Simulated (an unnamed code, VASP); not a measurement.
# Cross-check of MoSe2 between VASP and the unnamed code

Wanted: the spread between two codes on one cell, functional and k mesh. Of the first pair: The structure shown is the end of the unnamed-code relaxation below.

Method: plane waves, with VASP 6.6.1 beside it; LDA, in the unnamed code.

## 1. Set-up

Symmetry: P6_3/mmc, No. 194, hexagonal system. The conventional cell has a = 3.177 Å, b = 3.177 Å, c = 11.985 Å, α = 90.00°, β = 90.00°, γ = 120.00°. Nearest to Se lie 3 Mo at 2.48 Å. Mo has 6 Se at 2.48 Å nearest. Farther neighbours and most contacts between anions are not listed.

## 2. The unnamed code: relaxation, LDA

The unnamed code runs on its PAW soft_1 files.

This run makes the geometry at which the two programs are then compared.

input.yaml

```yaml
crystal:
  lattice:
    - [3.1722508643, 0.0, 0.0]
    - [-1.5861254322, 2.7472498357, 0.0]
    - [0.0, 0.0, 12.0233541603]
  atoms:
    - { symbol: Se, position: [0.3333333333, 0.6666666667, 0.6126159071] }
    - { symbol: Se, position: [0.6666666667, 0.3333333333, 0.1126159071] }
    - { symbol: Se, position: [0.3333333333, 0.6666666667, 0.8873840929] }
    - { symbol: Se, position: [0.6666666667, 0.3333333333, 0.3873840929] }
    - { symbol: Mo, position: [0.3333333333, 0.6666666667, 0.25] }
    - { symbol: Mo, position: [0.6666666667, 0.3333333333, 0.75] }
kpoints:
  mp_grid: { grid: [12, 12, 3] }
hamiltonian:
  xc: lda
  pseudopotentials: { kind: paw, paw: { folder: soft_1 }, xc_functional: pbe }
scf:
  occupations: { method: gaussian, width: 0.02 }
output:
  forces: true
  stress: true
  eigenvalues: true
relax:
  adjacent_minimum: "off"
  f_tol: 0.001
  max_steps: 60
  cell: { stress_tol: 0.01, fix: [volume] }
```

Command:

```bash
$ dft run input.yaml --threads 8 --pin off --max-ram 16384MiB --backend cpu --events-out ev --progress --plain --runs-dir out
```

Numbers of over 12 decimals in the logs are rounded to 6 here.

Log:

```text
Engine: dft, aarch64-unknown-linux-gnu
Pseudopotentials: kind: paw
Pseudopotential: Se, paw, valence charge 16, recommended cutoff 420 eV (normal), soft_1/Se.paw
Pseudopotential: Mo, paw, valence charge 14, recommended cutoff 420 eV (normal), soft_1/Mo.paw
Functional definition: SPW92
  exchange = slater_x
  correlation = pw_c
Crystal: 6 atoms, lattice volume = 104.783 Å³
Basis set: ecut = 420 eV, 2069 PW (Γ)
Bands: 56, of which v1, the nominal top of the filled ones, is band 46 counted from 1 (45 counted from 0)
Symmetry: 24 space group operations
Space group: P63/mmc (ITA 194), of the structure as read, at distance tolerance 4.7e-5 Å
k-points: 38 of 432
Non-local potential: Se, projectors of the file, l = 0: 2, l = 1: 2, l = 2: 3, l = 3: 1
Non-local potential: Mo, projectors of the file, l = 0: 3, l = 1: 2, l = 2: 2, l = 3: 1
PAW form: soft (Blöchl's): semilocal exchange-correlation on the pseudo side does not see the compensation charge
PAW frozen core: Se, regenerated for the run's functional, and the local potential with it (the file was generated under x = pbe(κ = 0.804, μ = 0.219515), c = pbe(β = 0.066725))
PAW frozen core: Mo, regenerated for the run's functional, and the local potential with it (the file was generated under x = pbe(κ = 0.804, μ = 0.219515), c = pbe(β = 0.066725))
PAW one-centre angular grid: Se, 590 points (default); XC on 64 Gauss nodes
PAW one-centre angular grid: Mo, 590 points (default); XC on 64 Gauss nodes
Initial density: superposition of atomic densities (chi_scale 0.1, normalization cell, long waves kept (reshape's long-wave potential 0.06 eV rms))
Initial wavefunctions: pseudopotential atomic-orbital guess
Functional: x = slater, c = lda
SCF iter   1: F=—  HF=-31224.771979 eV  |F-HF|=—  |Δ(HF+E_count)|=         —  Δρ=4.70e-2  dr2=7.01e0  ethr=3.10e-3  ⟨swp⟩=6.3  Hψ=7620  notcnv=0  defer=1
preconditioner: auto → Resta (q_TF=auto, 2.670 Å⁻¹)  ε∞=6.5  [insulator: Δε(μ)=0.308 eV  Ē_g=9.285 eV  σ=0.020 eV  W_gap=1.00  n_scr=40 (ndim 8)  ℏωp=21.8 eV  f_vac=0.000  D(μ)=0.00/eV (n_scr^D=0)  ε∞_Penn≈6.5]
SCF iter   2: F=—  HF=-31223.514842 eV  |F-HF|=—  |Δ(HF+E_count)|=    1.26e0  Δρ=2.67e-2  dr2=2.19e0  ethr=3.10e-3  ⟨swp⟩=2.1  Hψ=3051  notcnv=0  defer=79
SCF iter   3: F=—  HF=-31222.960592 eV  |F-HF|=—  |Δ(HF+E_count)|=   5.54e-1  Δρ=4.10e-3  dr2=1.81e-2  ethr=2.38e-3  ⟨swp⟩=2.9  Hψ=3009  notcnv=0  defer=79
SCF iter   4: F=—  HF=-31222.956349 eV  |F-HF|=—  |Δ(HF+E_count)|=   4.24e-3  Δρ=9.73e-4  dr2=1.65e-3  ethr=1.96e-5  ⟨swp⟩=2.2  Hψ=3479  notcnv=0  defer=80
SCF iter   5: F=—  HF=-31222.956140 eV  |F-HF|=—  |Δ(HF+E_count)|=   2.09e-4  Δρ=3.65e-4  dr2=1.25e-4  ethr=1.79e-6  ⟨swp⟩=2.0  Hψ=4020  notcnv=0  defer=80
SCF iter   6: F=—  HF=-31222.956062 eV  |F-HF|=—  |Δ(HF+E_count)|=   7.82e-5  Δρ=1.33e-4  dr2=2.69e-5  ethr=1.36e-7  ⟨swp⟩=2.0  Hψ=3720  notcnv=0  defer=80
SCF iter   7: F=—  HF=-31222.956052 eV  |F-HF|=—  |Δ(HF+E_count)|=   9.25e-6  Δρ=4.78e-5  dr2=2.03e-6  ethr=2.92e-8  ⟨swp⟩=2.0  Hψ=3724  notcnv=0  defer=80
SCF iter   8: F=-31222.956053 eV  HF=-31222.956053 eV  |F-HF|=3.54e-8  |Δ(HF+E_count)|=   7.18e-7  Δρ=1.04e-5  dr2=8.88e-8  ethr=1.09e-10  ⟨swp⟩=10.3  Hψ=10783  notcnv=0
SCF 1 converged in 8 iterations: F = -31222.956053 eV  dr2 = 8.88e-8
  greatest PAW one-centre occupation: 1.000 electrons in one spin orbital (limit 2), on the Se atom at site 3 (counted from 0), in its partial waves of l = 2
relax step   1: F+E_penalty+E_count = -31222.95605323 eV  Δ(F+E_penalty+E_count) = +0.000e0 eV  max|allowed force component| = 3.523e-1 eV/Å  Δτ_max = 0.0000 Å  P = +9.737 GPa  Ω = 104.783 Å³  fix = [volume]  reactions: volume +9.737 GPa  (8 SCF iters, dr2 threshold 1.00e-7 eV, accepted)
[...]
relax step   5: F+E_penalty+E_count = -31222.96886039 eV  Δ(F+E_penalty+E_count) = -7.337e-4 eV  max|allowed force component| = 3.241e-4 eV/Å  Δτ_max = 0.0002 Å  P = +7.961 GPa  Ω = 104.783 Å³  fix = [volume]  reactions: volume +7.961 GPa  (9 SCF iters, accepted)
[...]
relax step   6: F+E_penalty+E_count = -31222.96885269 eV  Δ(F+E_penalty+E_count) = +7.703e-6 eV  max|allowed force component| = 3.174e-4 eV/Å  Δτ_max = 0.0000 Å  P = +7.960 GPa  Ω = 104.783 Å³  fix = [volume]  reactions: volume +7.960 GPa  stress off target by 9.64e-3 GPa on what of the cell is left free  SCF on the basis re-selected at this cell (its energy is not comparable with the rows above)  (9 SCF iters)
basis re-selected at this cell: Δ(F+E_penalty+E_count) = +7.703e-6 eV, ΔP = -0.001 GPa vs the last step (what re-selecting the basis moved, of the pressure what is left beyond the Pulay correction that the steps carried, after the strain that the cell walked since its last selection, with what the two solves' SCF thresholds leave and, on support functions, any second-order correction that the steps lacked; it is no m [...]
SCF converged after 9 iterations
Free energy (F): -31222.968853 eV
Harris-Foulkes:  -31222.968853 eV  (|F-HF|=7.28e-12)
Internal energy: -31222.968853 eV  (E = F + TS)
E sigma→0 (E₀):  -31222.968853 eV
Fermi energy:    14.882152 eV
--- Per-component energies (eV) ---
  E_band       = -1457.995062
  E_kinetic    = 1305.518868
  E_local      = -11166.369298  (includes V_loc(G=0)·N_el)
  E_nonlocal   = -1093.418149
  E_hartree    = 5705.386010
  E_xc         = -697.225663
  E_vxc        = -811.024155  (∫ρ·V_xc dr)
  E_paw        = -14383.286841  (= ΣΔE_a)
  E_vpaw       = -1103.472956  (= ΣTr[D̂ρ^β])
  E_aug_tail   = -0.001392  (compensation charges beyond the density's cutoff)
  E_ewald      = -10903.387459
  E_core_change = 9.815071  (= ΣΔE_core)
  E_smearing   = -0.000000  (= −TS)
  E_closure    = 0.000000  (closes the sum)
  Σ components = -31222.968853   (vs F -31222.968853, Δ=0.00e0)
--- Forces (eV/Å), atoms counted from 1 ---
  atom   1  Se     0.00000000     0.00000000     0.00031744
  atom   2  Se     0.00000000    -0.00000000     0.00031744
  atom   3  Se     0.00000000     0.00000000    -0.00031744
  atom   4  Se     0.00000000    -0.00000000    -0.00031744
  atom   5  Mo    -0.00000000     0.00000000     0.00000000
  atom   6  Mo     0.00000000    -0.00000000     0.00000000
  max |Σ_I F_I| component: 1.16e-18 eV/Å
--- Stress (GPa, compression-positive) ---
        7.965165       0.000000       0.000000
        0.000000       7.965165       0.000000
        0.000000       0.000000       7.950703
  P = ⅓ Tr σ = 7.9603 GPa (79.603 kbar)
--- Band table (eV; the first three rows and the last of 38) ---
  k-point 0: bands = [... 42 lower, 13.0736, 13.0736, 14.3589, 14.6969, 17.1324, 17.1324, 17.1983, 17.1983, ... 6 higher]
  k-point 1: bands = [... 42 lower, 13.0422, 13.0422, 14.5166, 14.6594, 17.1301, 17.1301, 17.1475, 17.1475, ... 6 higher]
  k-point 2: bands = [... 42 lower, 12.9813, 13.0489, 14.3678, 14.4288, 16.9581, 16.9787, 16.9941, 17.0072, ... 6 higher]
  k-point 37: bands = [... 42 lower, 11.8834, 11.8834, 13.8359, 14.0449, 15.9017, 15.9017, 15.9813, 16.8739, ... 6 higher]
--- Relaxed structure (5 steps of the walk, 3 accepted, 1 SCFs on fresh bases) ---
  F+E_penalty+E_count = -31222.96885269 eV   max|allowed force component| = 3.174e-4 eV/Å   (the final SCF, on the basis selected at the relaxed cell)
  cell:  # Å, volume = 104.7831 Å³
    - [3.177289, 2.8913381505410062e-11, 0.0]
    - [-1.588644, 2.751613, 0.0]
    - [0.0, 0.0, 11.985257]
  atoms:
    - { symbol: Se, position: [0.333333, 0.666667, 0.610992] }
    - { symbol: Se, position: [0.666667, 0.333333, 0.110992] }
    - { symbol: Se, position: [0.333333, 0.666667, 0.889008] }
    - { symbol: Se, position: [0.666667, 0.333333, 0.389008] }
    - { symbol: Mo, position: [0.333333, 0.666667, 0.25] }
    - { symbol: Mo, position: [0.666667, 0.333333, 0.75] }
```

The job ended after 12 s (8 threads of Arm Neoverse V1, shared host; peak memory 0.7 GiB).

The column dr2 measures how far the density is from self-consistency, as an energy; F and HF (Harris–Foulkes) agree once it is small.

## 3. VASP: single point, LDA, cell relaxed in part, pair 1

The same cell, functional (in two slightly different forms), mesh and smearing now go to VASP, with its own data sets.

Lines of VASP's logs that name or quote its potential files are left out.

INCAR

```
SYSTEM = MoSe2
PREC = Accurate
ENCUT = 500
EDIFF = 1E-06
NELM = 120
ISMEAR = 0
SIGMA = 0.02
LREAL = .FALSE.
ALGO = Normal
GGA = CA
NBANDS = 32
LASPH = .TRUE.
LORBIT = 11
LWAVE = .FALSE.
LCHARG = .FALSE.
ISIF = 2
GGA_COMPAT = .FALSE.
EFERMI = MIDGAP
KPAR = 2
```

POSCAR

```
MoSe2
1.0
    3.1772885923      0.0000000000      0.0000000000
   -1.5886442962      2.7516126361      0.0000000000
    0.0000000000      0.0000000000     11.9852572940
Se Mo
4 2
Direct
    0.3333333333      0.6666666667      0.6109919356
    0.6666666667      0.3333333333      0.1109919356
    0.3333333333      0.6666666667      0.8890080644
    0.6666666667      0.3333333333      0.3890080644
    0.3333333333      0.6666666667      0.2500000000
    0.6666666667      0.3333333333      0.7500000000
```

KPOINTS

```
Automatic mesh
0
Gamma
12 12 3
0 0 0
```

Potentials, in the order of the species: Se and Mo_sv (LDA family, release 64).

Command:

```bash
$ mpirun -np 2 vasp_std
```

Log:

```text
[banner, memory and clock lines left out]
running    2 mpi-ranks, on    1 nodes
 distrk:  each k-point on    1 cores,    2 groups
 distr:  one band on    1 cores,    1 groups

 POSCAR found type information on POSCAR SeMo
 POSCAR found :  2 types and       6 ions
 LDA part: xc-table for (Slater(with rela. corr.)+CA(PZ))
 , standard interpolation
 POSCAR, INCAR and KPOINTS ok, starting setup
 FFT: planning ... GRIDC
 FFT: planning ... GRID_SOFT
 FFT: planning ... GRID
 WAVECAR not read
 entering main loop
       N       E                     dE             d eps       ncg     rms          rms(c)
DAV:   1     0.461237529728E+03    0.46124E+03   -0.28424E+04  2680   0.150E+03
DAV:   2    -0.195112512716E+02   -0.48075E+03   -0.46947E+03  2896   0.402E+02
DAV:   3    -0.463338175529E+02   -0.26823E+02   -0.26480E+02  3064   0.806E+01
DAV:   4    -0.468424911103E+02   -0.50867E+00   -0.50703E+00  2848   0.107E+01
DAV:   5    -0.468507613381E+02   -0.82702E-02   -0.82672E-02  3032   0.124E+00    0.300E+01
DAV:   6    -0.455513235146E+02    0.12994E+01   -0.10009E+01  2888   0.189E+01    0.828E+00
DAV:   7    -0.453356419225E+02    0.21568E+00   -0.63488E+00  2696   0.129E+01    0.760E+00
DAV:   8    -0.450099147557E+02    0.32573E+00   -0.12723E+00  2928   0.645E+00    0.183E+00
DAV:   9    -0.450140588359E+02   -0.41441E-02   -0.10317E-01  3000   0.150E+00    0.923E-01
DAV:  10    -0.450092269663E+02    0.48319E-02   -0.23899E-02  3032   0.971E-01    0.953E-02
DAV:  11    -0.450092936729E+02   -0.66707E-04   -0.88519E-04  2920   0.160E-01    0.390E-02
DAV:  12    -0.450092877453E+02    0.59277E-05   -0.44090E-05  3016   0.352E-02    0.233E-02
DAV:  13    -0.450092869503E+02    0.79492E-06   -0.21380E-05  3024   0.247E-02    0.120E-02
DAV:  14    -0.450092866088E+02    0.34158E-06   -0.28865E-06  2280   0.106E-02
   1 F= -.45009287E+02 E0= -.45009287E+02  d E =-.276958E-38
```

Parts of OUTCAR (step 3):

```text
ion  position               nearest neighbor table
   1  0.333  0.667  0.611-   6 2.48   6 2.48   6 2.48
   2  0.667  0.333  0.111-   5 2.48   5 2.48   5 2.48
   3  0.333  0.667  0.889-   6 2.48   6 2.48   6 2.48
   4  0.667  0.333  0.389-   5 2.48   5 2.48   5 2.48
   5  0.333  0.667  0.250-   2 2.48   4 2.48   2 2.48   4 2.48   2 2.48   4 2.48
   6  0.667  0.333  0.750-   1 2.48   3 2.48   1 2.48   3 2.48   1 2.48   3 2.48

  LATTYP: Found a hexagonal cell.
 ALAT       =     3.1772885923
 C/A-ratio  =     3.7721651483

 Subroutine GETGRP returns: Found 24 space group operations
 (whereof 12 operations were pure point group operations)

The static configuration has the point symmetry D_3d.
 The point group associated with its full space group is D_6h.

 Found     38 irreducible k-points:

   k-points           NKPTS =     38   k-points in BZ     NKDIM =     38   number of bands    NBANDS=     32

   dimension x,y,z NGX =    24 NGY =   24 NGZ =   90
   dimension x,y,z NGXF=    48 NGYF=   48 NGZF=  180

   ENCUT  =  500.0 eV  36.75 Ry    6.06 a.u.   5.79  5.79 21.85*2*pi/ulx,y,z

   NELECT =      52.0000    total number of electrons

 k-points in reciprocal lattice and weights: Automatic mesh
   0.00000000  0.00000000  0.00000000       0.002
   0.08333333 -0.00000000  0.00000000       0.014
   0.16666667 -0.00000000  0.00000000       0.014
   0.25000000  0.00000000  0.00000000       0.014
   0.33333333 -0.00000000  0.00000000       0.014
   0.41666667  0.00000000  0.00000000       0.014
   0.50000000  0.00000000  0.00000000       0.007
   0.08333333  0.08333333  0.00000000       0.014
   0.16666667  0.08333333  0.00000000       0.028
[...]
0.33333333  0.25000000  0.33333333       0.056
   0.33333333  0.33333333  0.33333333       0.009

 average (electrostatic) potential at core
       1 -56.3546       2 -56.3546       3 -56.3546       4 -56.3546       5 -73.5018
       6 -73.5018

 E-fermi :   8.6963

 k-point     1 :       0.0000    0.0000    0.0000
  band No.  band energies     occupation
    ...
     22       6.7481      2.00000
     23       6.8737      2.00000
     24       6.8737      2.00000
     25       8.1785      2.00000
     26       8.5172      2.00000
     27      10.9433      0.00000
     28      10.9433      0.00000
     29      11.0159      0.00000
     30      11.0159      0.00000
     31      11.1167      0.00000
    ...

 k-point     2 :       0.0833   -0.0000    0.0000
  band No.  band energies     occupation
    ...
     22       6.6995      2.00000
     23       6.7807      2.00000
     24       6.8513      2.00000
     25       8.1907      2.00000
     26       8.2480      2.00000
     27      10.7666      0.00000
     28      10.7943      0.00000
     29      10.8101      0.00000
     30      10.8180      0.00000
     31      11.0314      0.00000
    ...

 k-point     3 :       0.1667   -0.0000    0.0000
  band No.  band energies     occupation
    ...
     22       6.2872      2.00000
     23       6.6202      2.00000
     24       6.8612      2.00000
     25       7.5307      2.00000
     26       7.7212      2.00000
     27      10.0137      0.00000
     28      10.3820      0.00000
     29      10.4141      0.00000
     30      10.6514      0.00000
     31      10.9824      0.00000
    ...

  Total        5.6443536      5.6443536      5.8000406     -0.0000000      0.0000000      0.0000000
  in kB       86.3045069     86.3045069     88.6850263     -0.0000000      0.0000000      0.0000000
  external PRESSURE =      87.0980134 kB  Pullay stress =       0.0000000 kB

  energy-cutoff  :      500.00
  volume of cell :      104.78
      direct lattice vectors                 reciprocal lattice vectors
     3.177288592  0.000000000  0.000000000     0.314733765  0.181711624  0.000000000
    -1.588644296  2.751612636  0.000000000     0.000000000  0.363423247  0.000000000
     0.000000000  0.000000000 11.985257294     0.000000000  0.000000000  0.083435839

 POSITION                                       TOTAL-FORCE (eV/Angst)
 -----------------------------------------------------------------------------------
     -0.00000      1.83441      7.32290        -0.000000     -0.000000     -0.083470
      1.58864      0.91720      1.33027        -0.000000     -0.000000     -0.083470
     -0.00000      1.83441     10.65499         0.000000     -0.000000      0.083470
      1.58864      0.91720      4.66236         0.000000      0.000000      0.083470
     -0.00000      1.83441      2.99631        -0.000000      0.000000     -0.000000
      1.58864      0.91720      8.98894         0.000000     -0.000000     -0.000000
 -----------------------------------------------------------------------------------
    total drift:                               -0.000000      0.000000     -0.000000

  FREE ENERGIE OF THE ION-ELECTRON SYSTEM (eV)
  ---------------------------------------------------
  free  energy   TOTEN  =       -45.0092866088 eV

  energy  without entropy=      -45.0092866088  energy(sigma->0) =      -45.00928661

 total charge
# of ion       s       p       d       tot
------------------------------------------
    1        1.487   2.361   0.082   3.930
    2        1.487   2.361   0.082   3.930
    3        1.487   2.361   0.082   3.930
    4        1.487   2.361   0.082   3.930
    5        2.295   6.214   4.086  12.595
    6        2.295   6.214   4.086  12.595
--------------------------------------------------
tot         10.539  21.874   8.499  40.912

[... 3 further parts left out ...]
```

The run ends at a pressure of 8.71 GPa, with forces up to 0.083 eV/Å.

## 4. Comparison

Known differences besides the potentials themselves: the two LDA forms differ slightly; the data sets hold 92 valence electrons in the unnamed code (on its PAW soft_1 files) and 52 in VASP; the cutoff is 420 eV in the unnamed code and 500 eV in VASP; VASP's log shows a relativistic correction to its local exchange, the unnamed code's none; the unnamed code's pressure holds a Pulay correction, VASP's none. Total energies have different zeros and are not compared.

The two programs side by side:

```
              quantity  unnamed  VASP  difference
        pressure (GPa)    7.96   8.71       -0.75
gap on the k mesh (eV)   0.372  0.358      +0.014
```

Forces (eV/Å; atoms numbered as in POSCAR):

```
atom      unnamed x, y, z          VASP x, y, z
 Se1  0.000, 0.000, 0.000  0.000, 0.000, -0.083
 Se2  0.000, 0.000, 0.000  0.000, 0.000, -0.083
 Se3  0.000, 0.000, 0.000   0.000, 0.000, 0.083
 Se4  0.000, 0.000, 0.000   0.000, 0.000, 0.083
 Mo5  0.000, 0.000, 0.000   0.000, 0.000, 0.000
 Mo6  0.000, 0.000, 0.000   0.000, 0.000, 0.000
```

The forces differ by 40 meV/Å r.m.s., where the r.m.s. force is 0.000 eV/Å in the unnamed code and 0.039 eV/Å in VASP: the atoms lie near their places of rest in the unnamed code, so a percentage would say little (all taken over all components). A gap on the mesh is an upper bound, since the band edges may lie between its points.

## 5. What the set-up changes

Further runs change the set-up of one program: the unnamed code's method, potentials or start, or VASP's data sets, cutoff or form of LDA. The table gives the unnamed code less VASP for each quantity, since a change that brings one quantity closer may part another.

```
                                                           run  r.m.s. force difference (meV/Å)  pressure (GPa)  gap on the k mesh (eV)
                                                      as above                               40           -0.75                   0.014
VASP with the data sets Se_sv_GW and Mo and a cutoff of 620 eV                               21             1.2                  -0.012
```

[end of part 1 of 2]

[Lines on the potential files, build, host, timing and source positions are cut from VASP's logs without a mark.]

[Logs are printed without paths, hosts, clocks, repeated set-up lines and the standing remarks that a program may print on its own settings, such as how far it seeks lower states.]

[Hosts, paths, dates, database ids (printed as entryN), source tags and the programs' standing remarks are cut or masked in the printed files.]

[VASP runs that did not converge can be left out without a line of their own.]
